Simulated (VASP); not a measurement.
# ZnCdO2 (P3m1) in VASP: a series of runs, part 3 of 7

VASP 6.6.1.

## 29. Equation of state, LDA, 15.11 Å³/atom

Contents of INCAR:

```
ADDGRID = F
ALGO = Normal
EDIFF = 1E-6
ENCUT = 500
GGA = CA
ISIF = 2
ISMEAR = 0
LASPH = T
LCHARG = F
LREAL = F
LWAVE = F
NELM = 100
PREC = Accurate
SIGMA = 0.05
```

Contents of KPOINTS:

```
k-points
0
Gamma
  3 3 2
```

Contents of POSCAR:

```
ZnCdO2
1.0
    3.4805567273      0.0000000000      0.0000000000
   -1.7402783637      3.0142505452      0.0000000000
    0.0000000000      0.0000000000      5.7617574561
Cd Zn O
1 1 2
Direct
    0.6666666667      0.3333333333      0.4904410000
    0.0000000000      0.0000000000      0.9969370000
    0.0000000000      0.0000000000      0.6506320000
    0.6666666667      0.3333333333      0.0979910000
```

Started as:

```console
> cat potpaw_LDA.64/Cd/POTCAR potpaw_LDA.64/Zn/POTCAR potpaw_LDA.64/O_s/POTCAR > POTCAR
> mpirun -np 1 vasp_std > vasp.out
```

It took 19 s on 1 thread of AMD EPYC 7R43 (Zen 3), shared host; peak memory 0.12 GiB.

The run converged, but some of its settings lie outside the range that counts as converged, so its numbers aren't taken as properties of the crystal.

What came out:

```yaml
Free_energy: -19.1718 eV
Pressure: -11.8 GPa
Largest_force: 0.198 eV/Å
Band_gap_on_the_k_mesh: none (metal or under the smearing width)
```

Caveat: the k mesh is coarse (spacing up to 0.69 Å⁻¹), so the values aren't converged.

## 30. Equation of state, LDA, 14.23 Å³/atom

Changes to INCAR since step 29:

```diff
@@ -3,3 +3,3 @@
 EDIFF = 1E-6
-ENCUT = 500
+ENCUT = 350
 GGA = CA
```

Contents of KPOINTS:

```
k-points
0
Gamma
  4 4 2
```

Contents of POSCAR:

```
ZnCdO2
1.0
    3.4116166057      0.0000000000      0.0000000000
   -1.7058083028      2.9545466485      0.0000000000
    0.0000000000      0.0000000000      5.6476331102
Cd Zn O
1 1 2
Direct
    0.6666666667      0.3333333333      0.4904410000
    0.0000000000      0.0000000000      0.9969370000
    0.0000000000      0.0000000000      0.6506320000
    0.6666666667      0.3333333333      0.0979910000
```

Potentials or basis: VASP PAW LDA potentials, release 64 (Cd, Zn, O_s).

Started as:

```console
> cat potpaw_LDA.64/Cd/POTCAR potpaw_LDA.64/Zn/POTCAR potpaw_LDA.64/O_s/POTCAR > POTCAR
> mpirun -np 1 vasp_std > vasp.out
```

Run time: 14 s. Hardware: 1 thread of AMD EPYC 7R43 (Zen 3), shared host; peak memory 0.1 GiB.

These settings aren't checked as converged: the numbers below hold their error.

Results:

* Free energy: -19.4415 eV
* Pressure: -7.0 GPa
* Largest force: 0.067 eV/Å
* Band gap on the k mesh: none (metal or under the smearing width)

Caveat: the k mesh is coarse (spacing up to 0.56 Å⁻¹), so the values aren't converged; the cutoff is under 1.25 times the usual one of these potentials, so pressure, stress and relaxed cells hold a basis-set (Pulay) error.

## 31. Equation of state, LDA, 15.11 Å³/atom

INCAR is that of step 30.

KPOINTS is that of step 30.

Contents of POSCAR:

```
ZnCdO2
1.0
    3.4805567273      0.0000000000      0.0000000000
   -1.7402783637      3.0142505452      0.0000000000
    0.0000000000      0.0000000000      5.7617574561
Cd Zn O
1 1 2
Direct
    0.6666666667      0.3333333333      0.4904410000
    0.0000000000      0.0000000000      0.9969370000
    0.0000000000      0.0000000000      0.6506320000
    0.6666666667      0.3333333333      0.0979910000
```

Started as:

```console
> cat potpaw_LDA.64/Cd/POTCAR potpaw_LDA.64/Zn/POTCAR potpaw_LDA.64/O_s/POTCAR > POTCAR
> mpirun -np 1 vasp_std > vasp.out
```

It took 13 s on 1 thread of AMD EPYC 7R43 (Zen 3), shared host; peak memory 0.09 GiB.

The run converged, but some of its settings lie outside the range that counts as converged, so its numbers aren't taken as properties of the crystal.

What came out:

```yaml
Free_energy: -19.2388 eV
Pressure: -12.5 GPa
Largest_force: 0.203 eV/Å
Band_gap_on_the_k_mesh: none (metal or under the smearing width)
```

Caveat: the k mesh is coarse (spacing up to 0.55 Å⁻¹), so the values aren't converged; the cutoff is under 1.25 times the usual one of these potentials, so pressure, stress and relaxed cells hold a basis-set (Pulay) error.

## 32. Equation of state, LDA, 14.23 Å³/atom

Changes to INCAR since step 31:

```diff
@@ -3,3 +3,3 @@
 EDIFF = 1E-6
-ENCUT = 350
+ENCUT = 400
 GGA = CA
```

KPOINTS is that of step 31.

Contents of POSCAR:

```
ZnCdO2
1.0
    3.4116166057      0.0000000000      0.0000000000
   -1.7058083028      2.9545466485      0.0000000000
    0.0000000000      0.0000000000      5.6476331102
Cd Zn O
1 1 2
Direct
    0.6666666667      0.3333333333      0.4904410000
    0.0000000000      0.0000000000      0.9969370000
    0.0000000000      0.0000000000      0.6506320000
    0.6666666667      0.3333333333      0.0979910000
```

Started as:

```console
> cat potpaw_LDA.64/Cd/POTCAR potpaw_LDA.64/Zn/POTCAR potpaw_LDA.64/O_s/POTCAR > POTCAR
> mpirun -np 1 vasp_std > vasp.out
```

Run time: 17 s. Hardware: 1 thread of AMD EPYC 7R43 (Zen 3), shared host; peak memory 0.1 GiB.

The run converged, but some of its settings lie outside the range that counts as converged, so its numbers aren't taken as properties of the crystal.

Results:

| Property | Result |
| --- | --- |
| Free energy | -19.4501 eV |
| Pressure | -7.1 GPa |
| Largest force | 0.071 eV/Å |
| Band gap on the k mesh | none (metal or under the smearing width) |

Caveat: the k mesh is coarse (spacing up to 0.56 Å⁻¹), so the values aren't converged.

## 33. Equation of state, LDA, 15.11 Å³/atom

INCAR is that of step 32.

KPOINTS is that of step 32.

Contents of POSCAR:

```
ZnCdO2
1.0
    3.4805567273      0.0000000000      0.0000000000
   -1.7402783637      3.0142505452      0.0000000000
    0.0000000000      0.0000000000      5.7617574561
Cd Zn O
1 1 2
Direct
    0.6666666667      0.3333333333      0.4904410000
    0.0000000000      0.0000000000      0.9969370000
    0.0000000000      0.0000000000      0.6506320000
    0.6666666667      0.3333333333      0.0979910000
```

Potentials or basis: VASP PAW LDA potentials, release 64 (Cd, Zn, O_s).

Started as:

```console
> cat potpaw_LDA.64/Cd/POTCAR potpaw_LDA.64/Zn/POTCAR potpaw_LDA.64/O_s/POTCAR > POTCAR
> mpirun -np 1 vasp_std > vasp.out
```

Run time: 18 s. Hardware: 1 thread of AMD EPYC 7R43 (Zen 3), shared host; peak memory 0.1 GiB.

The run converged, but some of its settings lie outside the range that counts as converged, so its numbers aren't taken as properties of the crystal.

Results:

```
Free energy            : -19.2456 eV
Pressure               : -12.6 GPa
Largest force          : 0.204 eV/Å
Band gap on the k mesh : none (metal or under the smearing width)
```

Caveat: the k mesh is coarse (spacing up to 0.55 Å⁻¹), so the values aren't converged.

## 34. Equation of state, LDA, 14.23 Å³/atom

Changes to INCAR since step 33:

```diff
@@ -13,2 +13,2 @@
 PREC = Accurate
-SIGMA = 0.05
+SIGMA = 0.5
```

KPOINTS is that of step 33.

Contents of POSCAR:

```
ZnCdO2
1.0
    3.4116166057      0.0000000000      0.0000000000
   -1.7058083028      2.9545466485      0.0000000000
    0.0000000000      0.0000000000      5.6476331102
Cd Zn O
1 1 2
Direct
    0.6666666667      0.3333333333      0.4904410000
    0.0000000000      0.0000000000      0.9969370000
    0.0000000000      0.0000000000      0.6506320000
    0.6666666667      0.3333333333      0.0979910000
```

Started as:

```console
> cat potpaw_LDA.64/Cd/POTCAR potpaw_LDA.64/Zn/POTCAR potpaw_LDA.64/O_s/POTCAR > POTCAR
> mpirun -np 1 vasp_std > vasp.out
```

It took 16 s on 1 thread of AMD EPYC 7R43 (Zen 3), shared host; peak memory 0.1 GiB.

The run converged, but some of its settings lie outside the range that counts as converged, so its numbers aren't taken as properties of the crystal.

Results:

| Item | Value |
| --- | --- |
| Free energy | -19.4795 eV |
| Pressure | -7.1 GPa |
| Largest force | 0.080 eV/Å |
| Band gap on the k mesh | none (metal or under the smearing width) |

Caveat: the k mesh is coarse (spacing up to 0.56 Å⁻¹), so the values aren't converged.

## 35. Equation of state, LDA, 15.11 Å³/atom

INCAR is that of step 34.

KPOINTS is that of step 34.

Contents of POSCAR:

```
ZnCdO2
1.0
    3.4805567273      0.0000000000      0.0000000000
   -1.7402783637      3.0142505452      0.0000000000
    0.0000000000      0.0000000000      5.7617574561
Cd Zn O
1 1 2
Direct
    0.6666666667      0.3333333333      0.4904410000
    0.0000000000      0.0000000000      0.9969370000
    0.0000000000      0.0000000000      0.6506320000
    0.6666666667      0.3333333333      0.0979910000
```

Started as:

```console
> cat potpaw_LDA.64/Cd/POTCAR potpaw_LDA.64/Zn/POTCAR potpaw_LDA.64/O_s/POTCAR > POTCAR
> mpirun -np 1 vasp_std > vasp.out
```

Wall time 16 s (1 thread of AMD EPYC 7R43 (Zen 3), shared host); peak memory 0.1 GiB.

These settings aren't checked as converged: the numbers below hold their error.

What came out:

| Item | Value |
| --- | --- |
| Free energy | -19.2760 eV |
| Pressure | -12.6 GPa |
| Largest force | 0.211 eV/Å |
| Band gap on the k mesh | none (metal or under the smearing width) |

Caveat: the k mesh is coarse (spacing up to 0.55 Å⁻¹), so the values aren't converged.

## 36. Equation of state, LDA, 14.23 Å³/atom

Changes to INCAR since step 35:

```diff
@@ -13,2 +13,2 @@
 PREC = Accurate
-SIGMA = 0.5
+SIGMA = 0.2
```

KPOINTS is that of step 35.

Contents of POSCAR:

```
ZnCdO2
1.0
    3.4116166057      0.0000000000      0.0000000000
   -1.7058083028      2.9545466485      0.0000000000
    0.0000000000      0.0000000000      5.6476331102
Cd Zn O
1 1 2
Direct
    0.6666666667      0.3333333333      0.4904410000
    0.0000000000      0.0000000000      0.9969370000
    0.0000000000      0.0000000000      0.6506320000
    0.6666666667      0.3333333333      0.0979910000
```

Potentials or basis: VASP PAW LDA potentials, release 64 (Cd, Zn, O_s).

Started as:

```console
> cat potpaw_LDA.64/Cd/POTCAR potpaw_LDA.64/Zn/POTCAR potpaw_LDA.64/O_s/POTCAR > POTCAR
> mpirun -np 1 vasp_std > vasp.out
```

Wall time 21 s (1 thread of AMD EPYC 7R43 (Zen 3), shared host); peak memory 0.1 GiB.

The run converged, but some of its settings lie outside the range that counts as converged, so its numbers aren't taken as properties of the crystal.

Results:

```
Free energy            : -19.4576 eV
Pressure               : -7.2 GPa
Largest force          : 0.075 eV/Å
Band gap on the k mesh : none (metal or under the smearing width)
```

Caveat: the k mesh is coarse (spacing up to 0.56 Å⁻¹), so the values aren't converged.

## 37. Equation of state, LDA, 15.11 Å³/atom

INCAR is that of step 36.

KPOINTS is that of step 36.

Contents of POSCAR:

```
ZnCdO2
1.0
    3.4805567273      0.0000000000      0.0000000000
   -1.7402783637      3.0142505452      0.0000000000
    0.0000000000      0.0000000000      5.7617574561
Cd Zn O
1 1 2
Direct
    0.6666666667      0.3333333333      0.4904410000
    0.0000000000      0.0000000000      0.9969370000
    0.0000000000      0.0000000000      0.6506320000
    0.6666666667      0.3333333333      0.0979910000
```

Started as:

```console
> cat potpaw_LDA.64/Cd/POTCAR potpaw_LDA.64/Zn/POTCAR potpaw_LDA.64/O_s/POTCAR > POTCAR
> mpirun -np 1 vasp_std > vasp.out
```

Wall time 18 s (1 thread of AMD EPYC 7R43 (Zen 3), shared host); peak memory 0.1 GiB.

The run converged, but some of its settings lie outside the range that counts as converged, so its numbers aren't taken as properties of the crystal.

Results:

- Free energy: -19.2531 eV
- Pressure: -12.6 GPa
- Largest force: 0.212 eV/Å
- Band gap on the k mesh: none (metal or under the smearing width)

Caveat: the k mesh is coarse (spacing up to 0.55 Å⁻¹), so the values aren't converged.

## 38. Equation of state, LDA, 14.23 Å³/atom

Changes to INCAR since step 37:

```diff
@@ -13,2 +13,2 @@
 PREC = Accurate
-SIGMA = 0.2
+SIGMA = 0.01
```

KPOINTS is that of step 37.

Contents of POSCAR:

```
ZnCdO2
1.0
    3.4116166057      0.0000000000      0.0000000000
   -1.7058083028      2.9545466485      0.0000000000
    0.0000000000      0.0000000000      5.6476331102
Cd Zn O
1 1 2
Direct
    0.6666666667      0.3333333333      0.4904410000
    0.0000000000      0.0000000000      0.9969370000
    0.0000000000      0.0000000000      0.6506320000
    0.6666666667      0.3333333333      0.0979910000
```

Started as:

```console
> cat potpaw_LDA.64/Cd/POTCAR potpaw_LDA.64/Zn/POTCAR potpaw_LDA.64/O_s/POTCAR > POTCAR
> mpirun -np 1 vasp_std > vasp.out
```

It took 17 s on 1 thread of AMD EPYC 7R43 (Zen 3), shared host; peak memory 0.1 GiB.

The run converged, but some of its settings lie outside the range that counts as converged, so its numbers aren't taken as properties of the crystal.

What came out:

- Free energy: -19.4482 eV
- Pressure: -7.0 GPa
- Largest force: 0.068 eV/Å
- Band gap on the k mesh: none (metal or under the smearing width)

Caveat: the k mesh is coarse (spacing up to 0.56 Å⁻¹), so the values aren't converged.

## 39. Equation of state, LDA, 15.11 Å³/atom

INCAR is that of step 38.

KPOINTS is that of step 38.

Contents of POSCAR:

```
ZnCdO2
1.0
    3.4805567273      0.0000000000      0.0000000000
   -1.7402783637      3.0142505452      0.0000000000
    0.0000000000      0.0000000000      5.7617574561
Cd Zn O
1 1 2
Direct
    0.6666666667      0.3333333333      0.4904410000
    0.0000000000      0.0000000000      0.9969370000
    0.0000000000      0.0000000000      0.6506320000
    0.6666666667      0.3333333333      0.0979910000
```

Potentials or basis: VASP PAW LDA potentials, release 64 (Cd, Zn, O_s).

Started as:

```console
> cat potpaw_LDA.64/Cd/POTCAR potpaw_LDA.64/Zn/POTCAR potpaw_LDA.64/O_s/POTCAR > POTCAR
> mpirun -np 1 vasp_std > vasp.out
```

It took 28 s on 1 thread of AMD EPYC 7R43 (Zen 3), shared host; peak memory 0.1 GiB.

These settings aren't checked as converged: the numbers below hold their error.

Results:

```
Free energy            : -19.2441 eV
Pressure               : -12.6 GPa
Largest force          : 0.199 eV/Å
Band gap on the k mesh : none (metal or under the smearing width)
```

Caveat: the k mesh is coarse (spacing up to 0.55 Å⁻¹), so the values aren't converged.

## 40. Equation of state, LDA, 14.23 Å³/atom

Changes to INCAR since step 39:

```diff
@@ -12,3 +12,3 @@
 NELM = 100
-PREC = Accurate
-SIGMA = 0.01
+PREC = Low
+SIGMA = 0.05
```

KPOINTS is that of step 39.

Contents of POSCAR:

```
ZnCdO2
1.0
    3.4116166057      0.0000000000      0.0000000000
   -1.7058083028      2.9545466485      0.0000000000
    0.0000000000      0.0000000000      5.6476331102
Cd Zn O
1 1 2
Direct
    0.6666666667      0.3333333333      0.4904410000
    0.0000000000      0.0000000000      0.9969370000
    0.0000000000      0.0000000000      0.6506320000
    0.6666666667      0.3333333333      0.0979910000
```

Started as:

```console
> cat potpaw_LDA.64/Cd/POTCAR potpaw_LDA.64/Zn/POTCAR potpaw_LDA.64/O_s/POTCAR > POTCAR
> mpirun -np 1 vasp_std > vasp.out
```

Wall time 12 s (1 thread of AMD EPYC 7R43 (Zen 3), shared host); peak memory 0.08 GiB.

These settings aren't checked as converged: the numbers below hold their error.

Results:

```yaml
Free_energy: -19.4507 eV
Pressure: -7.1 GPa
Largest_force: 0.089 eV/Å
Band_gap_on_the_k_mesh: none (metal or under the smearing width)
```

Caveat: the k mesh is coarse (spacing up to 0.56 Å⁻¹), so the values aren't converged.

## 41. Equation of state, LDA, 15.11 Å³/atom

INCAR is that of step 40.

KPOINTS is that of step 40.

Contents of POSCAR:

```
ZnCdO2
1.0
    3.4805567273      0.0000000000      0.0000000000
   -1.7402783637      3.0142505452      0.0000000000
    0.0000000000      0.0000000000      5.7617574561
Cd Zn O
1 1 2
Direct
    0.6666666667      0.3333333333      0.4904410000
    0.0000000000      0.0000000000      0.9969370000
    0.0000000000      0.0000000000      0.6506320000
    0.6666666667      0.3333333333      0.0979910000
```

Started as:

```console
> cat potpaw_LDA.64/Cd/POTCAR potpaw_LDA.64/Zn/POTCAR potpaw_LDA.64/O_s/POTCAR > POTCAR
> mpirun -np 1 vasp_std > vasp.out
```

It took 8.4 s on 1 thread of AMD EPYC 7R43 (Zen 3), shared host; peak memory 0.08 GiB.

These settings aren't checked as converged: the numbers below hold their error.

What came out:

| Item | Value |
| --- | --- |
| Free energy | -19.2467 eV |
| Pressure | -12.5 GPa |
| Largest force | 0.238 eV/Å |
| Band gap on the k mesh | none (metal or under the smearing width) |

Caveat: the k mesh is coarse (spacing up to 0.55 Å⁻¹), so the values aren't converged.

## 42. Equation of state, LDA, 14.23 Å³/atom

Changes to INCAR since step 41:

```diff
@@ -12,3 +12,3 @@
 NELM = 100
-PREC = Low
+PREC = Normal
 SIGMA = 0.05
```

KPOINTS is that of step 41.

Contents of POSCAR:

```
ZnCdO2
1.0
    3.4116166057      0.0000000000      0.0000000000
   -1.7058083028      2.9545466485      0.0000000000
    0.0000000000      0.0000000000      5.6476331102
Cd Zn O
1 1 2
Direct
    0.6666666667      0.3333333333      0.4904410000
    0.0000000000      0.0000000000      0.9969370000
    0.0000000000      0.0000000000      0.6506320000
    0.6666666667      0.3333333333      0.0979910000
```

Potentials or basis: VASP PAW LDA potentials, release 64 (Cd, Zn, O_s).

Started as:

```console
> cat potpaw_LDA.64/Cd/POTCAR potpaw_LDA.64/Zn/POTCAR potpaw_LDA.64/O_s/POTCAR > POTCAR
> mpirun -np 1 vasp_std > vasp.out
```

Wall time 12 s (1 thread of AMD EPYC 7R43 (Zen 3), shared host); peak memory 0.08 GiB.

These settings aren't checked as converged: the numbers below hold their error.

What came out:

* Free energy: -19.4501 eV
* Pressure: -7.1 GPa
* Largest force: 0.071 eV/Å
* Band gap on the k mesh: none (metal or under the smearing width)

Caveat: the k mesh is coarse (spacing up to 0.56 Å⁻¹), so the values aren't converged.

## 43. Equation of state, LDA, 15.11 Å³/atom

INCAR is that of step 42.

KPOINTS is that of step 42.

Contents of POSCAR:

```
ZnCdO2
1.0
    3.4805567273      0.0000000000      0.0000000000
   -1.7402783637      3.0142505452      0.0000000000
    0.0000000000      0.0000000000      5.7617574561
Cd Zn O
1 1 2
Direct
    0.6666666667      0.3333333333      0.4904410000
    0.0000000000      0.0000000000      0.9969370000
    0.0000000000      0.0000000000      0.6506320000
    0.6666666667      0.3333333333      0.0979910000
```

Started as:

```console
> cat potpaw_LDA.64/Cd/POTCAR potpaw_LDA.64/Zn/POTCAR potpaw_LDA.64/O_s/POTCAR > POTCAR
> mpirun -np 1 vasp_std > vasp.out
```

Wall time 14 s (1 thread of AMD EPYC 7R43 (Zen 3), shared host); peak memory 0.08 GiB.

These settings aren't checked as converged: the numbers below hold their error.

Results:

```yaml
Free_energy: -19.2457 eV
Pressure: -12.6 GPa
Largest_force: 0.203 eV/Å
Band_gap_on_the_k_mesh: none (metal or under the smearing width)
```

Caveat: the k mesh is coarse (spacing up to 0.55 Å⁻¹), so the values aren't converged.

## 44. Equation of state, LDA, 14.23 Å³/atom

Changes to INCAR since step 43:

```diff
@@ -9,6 +9,6 @@
 LCHARG = F
-LREAL = F
+LREAL = Auto
 LWAVE = F
 NELM = 100
-PREC = Normal
+PREC = Accurate
 SIGMA = 0.05
```

KPOINTS is that of step 43.

Contents of POSCAR:

```
ZnCdO2
1.0
    3.4116166057      0.0000000000      0.0000000000
   -1.7058083028      2.9545466485      0.0000000000
    0.0000000000      0.0000000000      5.6476331102
Cd Zn O
1 1 2
Direct
    0.6666666667      0.3333333333      0.4904410000
    0.0000000000      0.0000000000      0.9969370000
    0.0000000000      0.0000000000      0.6506320000
    0.6666666667      0.3333333333      0.0979910000
```

Started as:

```console
> cat potpaw_LDA.64/Cd/POTCAR potpaw_LDA.64/Zn/POTCAR potpaw_LDA.64/O_s/POTCAR > POTCAR
> mpirun -np 1 vasp_std > vasp.out
```

Wall time 26 s (1 thread of AMD EPYC 7R43 (Zen 3), shared host); peak memory 0.1 GiB.

These settings aren't checked as converged: the numbers below hold their error.

Results:

- Free energy: -19.4514 eV
- Pressure: -7.1 GPa
- Largest force: 0.071 eV/Å
- Band gap on the k mesh: none (metal or under the smearing width)

Caveat: the k mesh is coarse (spacing up to 0.56 Å⁻¹), so the values aren't converged.

## 45. Equation of state, LDA, 15.11 Å³/atom

INCAR is that of step 44.

KPOINTS is that of step 44.

Contents of POSCAR:

```
ZnCdO2
1.0
    3.4805567273      0.0000000000      0.0000000000
   -1.7402783637      3.0142505452      0.0000000000
    0.0000000000      0.0000000000      5.7617574561
Cd Zn O
1 1 2
Direct
    0.6666666667      0.3333333333      0.4904410000
    0.0000000000      0.0000000000      0.9969370000
    0.0000000000      0.0000000000      0.6506320000
    0.6666666667      0.3333333333      0.0979910000
```

Potentials or basis: VASP PAW LDA potentials, release 64 (Cd, Zn, O_s).

Started as:

```console
> cat potpaw_LDA.64/Cd/POTCAR potpaw_LDA.64/Zn/POTCAR potpaw_LDA.64/O_s/POTCAR > POTCAR
> mpirun -np 1 vasp_std > vasp.out
```

Wall time 32 s (1 thread of AMD EPYC 7R43 (Zen 3), shared host); peak memory 0.11 GiB.

The run converged, but some of its settings lie outside the range that counts as converged, so its numbers aren't taken as properties of the crystal.

Results:

| Property | Result |
| --- | --- |
| Free energy | -19.2468 eV |
| Pressure | -12.6 GPa |
| Largest force | 0.204 eV/Å |
| Band gap on the k mesh | none (metal or under the smearing width) |

Caveat: the k mesh is coarse (spacing up to 0.55 Å⁻¹), so the values aren't converged.

(Part 3 of 7 ends here.)
